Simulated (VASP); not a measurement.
# Cs2YAuI6 (Immm) in VASP: further runs

The runs below take Cs2YAuI6 through single point, with PBEsol.

Everything below comes from runs of VASP 6.6.1. Logs are shortened: lines on timing, memory, paths and dates and some standing lists are left out, and cuts for length are marked.

## (1) The cell of the first run

The structure is orthorhombic, space group Immm (No. 71). Conventional cell: a = 8.384 Å, b = 8.384 Å, c = 11.857 Å, α = 90.00°, β = 90.00°, γ = 90.00°. Cs (site symmetry mm2) has 12 I at 3.96 to 4.44 Å and 4 Y at 4.94 to 5.34 Å and 4 Au at 4.94 to 5.34 Å and 1 Cs at 5.23 Å within 5.4 Å. Within 3.9 Å of Y (site symmetry mmm) lie 6 I at 2.99 Å. Within 3.9 Å of Au (site symmetry mmm) lie 6 I at 2.94 Å. Within 4.5 Å of I (site symmetry m) lie 1 Au at 2.94 Å and 1 Y at 2.99 Å and 4 Cs at 3.96 to 4.44 Å and 8 I at 4.14 to 4.25 Å. Within 3.9 Å of I (site symmetry mm2) lie 1 Au at 2.94 Å and 1 Y at 2.99 Å.

## (2) Single point, PBEsol (atoms displaced along a vibrational mode)

File INCAR:

```
SYSTEM = Cs2YAuI6
  ALGO = Normal
  EDIFF = 1E-6
  ENCUT = 520
  GGA = PS
  ISIF = 2
  ISMEAR = 0
  LASPH = .True.
  LCHARG = .False.
  LREAL = .False.
  LWAVE = .False.
  NBANDS = 52
  NELM = 100
  PREC = Accurate
  SIGMA = 0.05
```

File KPOINTS:

```
k-points
0
Gamma
  4 4 4
  0 0 0
```

File POSCAR:

```
Cs2YAuI6
1.0
    0.0000000000      5.9286145131      5.9286145131
    5.9286145131      0.0000000000      5.9286145131
    5.9286145131      5.9286145131      0.0000000000
Cs Y Au I
2 1 1 6
Direct
    0.7795178578      0.7795178578      0.7204821422
    0.2204821422      0.2204821422      0.2795178578
    0.0000000000      0.0000000000      0.0000000000
    0.5000000000      0.5000000000      0.5000000000
    0.7468157571      0.2531842429      0.2506714295
    0.2519278362      0.2519278362      0.7480721638
    0.2531842429      0.7468157571      0.7493285705
    0.2531842429      0.7468157571      0.2506714295
    0.7468157571      0.2531842429      0.7493285705
    0.7480721638      0.7480721638      0.2519278362
```

Potentials or basis: VASP PAW PBE potentials, release 64 (Cs_sv, Y_sv, Au, I).

On the command line:

```sh
cat potpaw_PBE.64/Cs_sv/POTCAR potpaw_PBE.64/Y_sv/POTCAR potpaw_PBE.64/Au/POTCAR potpaw_PBE.64/I/POTCAR > POTCAR
mpirun -np 1 vasp_std > vasp.out
```

OUTCAR:

```text
SYSTEM = Cs2YAuI6
   EDIFF = 1E-6
   ENCUT = 520
   GGA = PS
   ISIF = 2
   ISMEAR = 0
   LASPH = .True.
   LREAL = .False.
   NELM = 100
   PREC = Accurate

 ion  position               nearest neighbor table
   1  0.780  0.780  0.720-
   2  0.220  0.220  0.280-
   3  0.000  0.000  0.000-   6 2.99  10 2.99   7 2.99   8 2.99   9 2.99   5 2.99
   4  0.500  0.500  0.500-   6 2.94  10 2.94   7 2.94   8 2.94   9 2.94   5 2.94
   5  0.747  0.253  0.251-   4 2.94   3 2.99
   6  0.252  0.252  0.748-   4 2.94   3 2.99
   7  0.253  0.747  0.749-   4 2.94   3 2.99
   8  0.253  0.747  0.251-   4 2.94   3 2.99
   9  0.747  0.253  0.749-   4 2.94   3 2.99
  10  0.748  0.748  0.252-   4 2.94   3 2.99

  LATTYP: Found a face centered cubic cell.
 ALAT       =    11.8572290262

  Lattice vectors:

 A1 = (   0.0000000000,   5.9286145131,   5.9286145131)
 A2 = (   5.9286145131,   0.0000000000,   5.9286145131)
 A3 = (   5.9286145131,   5.9286145131,   0.0000000000)

Analysis of symmetry for initial positions (statically):
=====================================================================
 Subroutine PRICEL returns:
 Original cell was already a primitive cell.

 Routine SETGRP: Setting up the symmetry group for a
 face centered cubic supercell.

 Subroutine GETGRP returns: Found  8 space group operations
 (whereof  8 operations were pure point group operations)
 out of a pool of 48 trial point group operations.

The static configuration has the point symmetry D_2h.

Analysis of symmetry for dynamics (positions and initial velocities):
=====================================================================
 Subroutine PRICEL returns:
 Original cell was already a primitive cell.

 Routine SETGRP: Setting up the symmetry group for a
 face centered cubic supercell.

 Subroutine GETGRP returns: Found  8 space group operations
 (whereof  8 operations were pure point group operations)
 out of a pool of 48 trial point group operations.

The dynamic configuration has the point symmetry D_2h.

 Subroutine INISYM returns: Found  8 space group operations
 (whereof  8 operations are pure point group operations),
 and found     1 'primitive' translations

----------------------------------------------------------------------------------------

                                     Primitive cell

  volume of cell :     416.7635

  direct lattice vectors                    reciprocal lattice vectors
[... 106 lines left out ...]
   PSTRESS=    0.0 pullay stress
   NELECT =      82.0000    total number of electrons
   NUPDOWN=      -1.0000    fix difference up-down
   EMIN   =  10.00;   EMAX   =-10.00  energy-range for DOS
   EFERMI =   0.00;   METHOD = LEGACY
   ISMEAR =     0;   SIGMA  =   0.05  broadening in eV -4-tet -1-fermi 0-gaus
   EFERMI_NEDOS =   21; number of points for ismear=-14 and -15
   IALGO  =     38    algorithm
   IMIX   =      4    mixing-type and parameters
     AMIX     =   0.40;   BMIX     =  1.00
     AMIX_MAG =   1.60;   BMIX_MAG =  1.00
  volume/ion in A,a.u.               =      41.68       281.25
  Fermi-wavevector in a.u.,A,eV,Ry     =   0.952174  1.799348 12.335518  0.906635
  Thomas-Fermi vector in A             =   2.080712
   LORBIT       =      0    0 simple, 1 ext, 2 COOP (PROOUT), +10 PAW based schemes
   GGA     = PS    functional components
   LHFCALC =     F    Hartree Fock is set to
   AEXX    =    0.0000 exact exchange contribution
   IVDW    =     0    specifies the selected vdW correction
   LEPSILON=     F    determine dielectric tensor
   LRPA    =     F    only Hartree local field effects (RPA)
 non-spin polarized calculation
 Gauss-broadening in eV      SIGMA  =   0.05
  energy-cutoff  :      520.00
  volume of cell :      416.76
 maximum number of plane-waves:     11278
 NGX is ok and might be reduce to    64
   NGX = 31   NGY = 31   NGZ = 31

 number of electron      81.9999998 magnetization

 Free energy of the ion-electron system (eV)
  ---------------------------------------------------
  ext. energy  EPLUGINS =         0.00000000
  ---------------------------------------------------
  free energy    TOTEN  =       -34.38243167 eV

  energy without entropy =      -34.38243167  energy(sigma->0) =      -34.38243167

 E-fermi :   2.5293     XC(G=0):  -8.2441

 val. band max:        2.2543713042   @ k =   0.0000   0.0000   0.5000
 cond. band min:       3.3406648176   @ k =   0.0000   0.0000   0.0000
 fundamental gap:      1.0862935134
 Fermi energy:         2.5293191694

 k-point     1 :       0.0000    0.0000    0.0000
  band No.  band energies     occupation
      1     -40.3283      2.00000
      2     -20.3645      2.00000
      3     -20.3629      2.00000
      4     -20.3616      2.00000
      5     -18.7823      2.00000
      6     -18.7780      2.00000
[... 979 lines left out ...]
     51       7.8422      0.00000
     52       7.8489      0.00000

------------------------ aborting loop because EDIFF is reached ----------------------------------------

  FORCE on cell =-STRESS in cart. coord.  units (eV):
  Direction    XX          YY          ZZ          XY          YZ          ZX
  --------------------------------------------------------------------------------------
  -------------------------------------------------------------------------------------
  Total        0.2568459      0.2568459      0.4540807      0.1747959      0.0000000      0.0000000
  in kB        0.9874010      0.9874010      1.7456373      0.6719736      0.0000000      0.0000000
  external PRESSURE =       1.2401464 kB  Pullay stress =       0.0000000 kB

 VOLUME and BASIS-vectors are now :
 -----------------------------------------------------------------------------
  energy-cutoff  :      520.00
  volume of cell :      416.76
      direct lattice vectors                 reciprocal lattice vectors
     0.000000000  5.928614513  5.928614513    -0.084336736  0.084336736  0.084336736
     5.928614513  0.000000000  5.928614513     0.084336736 -0.084336736  0.084336736
     5.928614513  5.928614513  0.000000000     0.084336736  0.084336736 -0.084336736

 POSITION                                       TOTAL-FORCE (eV/Angst)
 -----------------------------------------------------------------------------------
      8.89292      8.89292      9.24292        -0.000000     -0.000000     -0.143460
      2.96431      2.96431      2.61431        -0.000000     -0.000000      0.143460
      0.00000      0.00000      0.00000        -0.000000     -0.000000     -0.000000
      5.92861      5.92861      5.92861        -0.000000     -0.000000     -0.000000
      2.98717      5.91372      5.92861         0.000472     -0.011136     -0.000000
      5.92861      5.92861      2.98717        -0.000000     -0.000000      0.003019
      8.87006      5.94351      5.92861        -0.000472      0.011136     -0.000000
      5.91372      2.98717      5.92861        -0.011136      0.000472     -0.000000
      5.94351      8.87006      5.92861         0.011136     -0.000472     -0.000000
      5.92861      5.92861      8.87006         0.000000      0.000000     -0.003019
 -----------------------------------------------------------------------------------
    total drift:                               -0.000000     -0.000000     -0.000000

  FREE ENERGIE OF THE ION-ELECTRON SYSTEM (eV)
  ---------------------------------------------------
  free  energy   TOTEN  =       -34.3824316664 eV

  energy  without entropy=      -34.3824316664  energy(sigma->0) =      -34.38243167
```

stdout:

```text
POSCAR found type information on POSCAR CsY AuI
 POSCAR found :  4 types and      10 ions
 scaLAPACK will be used
 -----------------------------------------------------------------------------
|                                                                             |
|                                                                             |
|     You enforced a specific xc type in the INCAR file but a different       |
|     I HOPE YOU KNOW WHAT YOU ARE DOING!                                     |
|                                                                             |
 -----------------------------------------------------------------------------

 LDA part: xc-table for (Slater+PW92), standard interpolation
 POSCAR, INCAR and KPOINTS ok, starting setup
 FFT: planning ... GRIDC
 FFT: planning ... GRID_SOFT
 FFT: planning ... GRID
 WAVECAR not read
 entering main loop
```

Wall time 10 min (1 thread of Intel Xeon Platinum 8488C (Sapphire Rapids), shared host); peak memory 0.83 GiB.

What came out:

```yaml
Free_energy: -34.3824 eV
Pressure: 0.1 GPa
Largest_force: 0.143 eV/Å
Band_gap_on_the_k_mesh: 1.09 eV (least direct gap 1.71 eV)
```

Forces on the atoms (eV/Å):
```
Cs   0.000  0.000 -0.143
Cs   0.000  0.000  0.143
Y    0.000  0.000  0.000
Au   0.000  0.000  0.000
I    0.000 -0.011  0.000
I    0.000  0.000  0.003
I    0.000  0.011  0.000
I   -0.011  0.000  0.000
I    0.011  0.000  0.000
I    0.000  0.000 -0.003
```

Levels at points of the mesh, in eV from the valence-band top:
```csv
k point,band 37,band 38,band 39,band 40,band 41,band 42,band 43,band 44,band 45,band 46
"(0.00, 0.00, 0.00)",-0.68,-0.67,-0.66,-0.63,-0.63,1.09,2.46,2.47,2.53,3.28
"(0.50, 0.00, 0.00)",-1.14,-1.08,-1.06,0.00,0.00,2.44,2.51,2.65,2.66,3.99
"(0.00, 0.00, 0.50)",-1.11,-1.08,-1.06,-0.02,0.00,2.43,2.49,2.67,2.69,4.00
"(0.50, 0.50, 0.00)",-1.16,-1.15,-1.09,-0.69,-0.68,1.40,2.51,3.04,3.05,4.88
"(0.00, 0.50, 0.50)",-1.16,-1.15,-1.13,-0.68,-0.64,1.40,2.53,3.03,3.04,4.75
```

Caveat: the cell differs from its parent crystal (atoms displaced along a vibrational mode); the PAW data sets were made with another functional, which shifts forces and pressure a little; spin-orbit coupling is left out, which moves the levels of the heavy elements.

## (3) Single point, PBEsol (atoms displaced along a vibrational mode)

File INCAR:

```
SYSTEM = Cs2YAuI6
ALGO     = Normal         ! electronic algorithm
EDIFF    = 1E-6           ! SCF threshold, eV
ENCUT    = 520            ! plane-wave cutoff, eV
GGA      = PS             ! functional
ISIF     = 2              ! what is computed and relaxed
ISMEAR   = 0              ! smearing method
LASPH    = .TRUE.         ! aspherical terms in the spheres
LCHARG   = .FALSE.        ! write CHGCAR
LREAL    = .FALSE.        ! projectors in reciprocal space
LWAVE    = .FALSE.        ! write WAVECAR
NBANDS   = 52             ! bands
NELM     = 60             ! most SCF steps
PREC     = Accurate       ! precision mode
SIGMA    = 0.05           ! smearing width, eV
```

File KPOINTS:

```
k-points
0
G
  4 4 4
  0 0 0
```

File POSCAR:

```
Cs2YAuI6
1.0
    0.0000000000      5.9286145131      5.9286145131
    5.9286145131      0.0000000000      5.9286145131
    5.9286145131      5.9286145131      0.0000000000
Cs Y Au I
2 1 1 6
Direct
    0.7710841841      0.7710841841      0.7289158159
    0.2289158159      0.2289158159      0.2710841841
    0.0000000000      0.0000000000      0.0000000000
    0.5000000000      0.5000000000      0.5000000000
    0.7471747305      0.2528252695      0.2510304029
    0.2519278362      0.2519278362      0.7480721638
    0.2528252695      0.7471747305      0.7489695971
    0.2528252695      0.7471747305      0.2510304029
    0.7471747305      0.2528252695      0.7489695971
    0.7480721638      0.7480721638      0.2519278362
```

Potentials or basis: VASP PAW PBE potentials, release 64 (Cs_sv, Y_sv, Au, I).

On the command line:

```sh
cat potpaw_PBE.64/Cs_sv/POTCAR potpaw_PBE.64/Y_sv/POTCAR potpaw_PBE.64/Au/POTCAR potpaw_PBE.64/I/POTCAR > POTCAR
mpirun -np 1 vasp_std > vasp.out
```

Run time: 11 min. Hardware: 1 thread of Intel Xeon Platinum 8488C (Sapphire Rapids), shared host; peak memory 0.84 GiB.

It converged, with:

```yaml
Free_energy: -34.4057 eV
Pressure: 0.1 GPa
Largest_force: 0.093 eV/Å
Band_gap_on_the_k_mesh: 1.09 eV (least direct gap 1.72 eV)
```

Forces in eV/Å, atoms in the order of the input:
```
Cs   0.000  0.000 -0.093
Cs   0.000  0.000  0.093
Y    0.000  0.000  0.000
Au   0.000  0.000  0.000
I    0.003 -0.003  0.000
I    0.000  0.000  0.004
I   -0.003  0.003  0.000
I   -0.003  0.003  0.000
I    0.003 -0.003  0.000
I    0.000  0.000 -0.004
```

Levels at points of the mesh, in eV from the valence-band top:
```
           k point  band 39  band 40  band 41  band 42  band 43  band 44
(0.00, 0.00, 0.00)    -0.64    -0.63    -0.63     1.09     2.46     2.48
(0.50, 0.00, 0.00)    -1.05     0.00     0.00     2.44     2.51     2.66
(0.00, 0.00, 0.50)    -1.05    -0.01     0.00     2.43     2.50     2.67
(0.50, 0.50, 0.00)    -1.10    -0.68    -0.67     1.41     2.52     3.04
(0.00, 0.50, 0.50)    -1.13    -0.67    -0.65     1.41     2.53     3.04
```

Caveat: the cell differs from its parent crystal (atoms displaced along a vibrational mode); the PAW data sets were made with another functional, which shifts forces and pressure a little; spin-orbit coupling is left out, which moves the levels of the heavy elements.
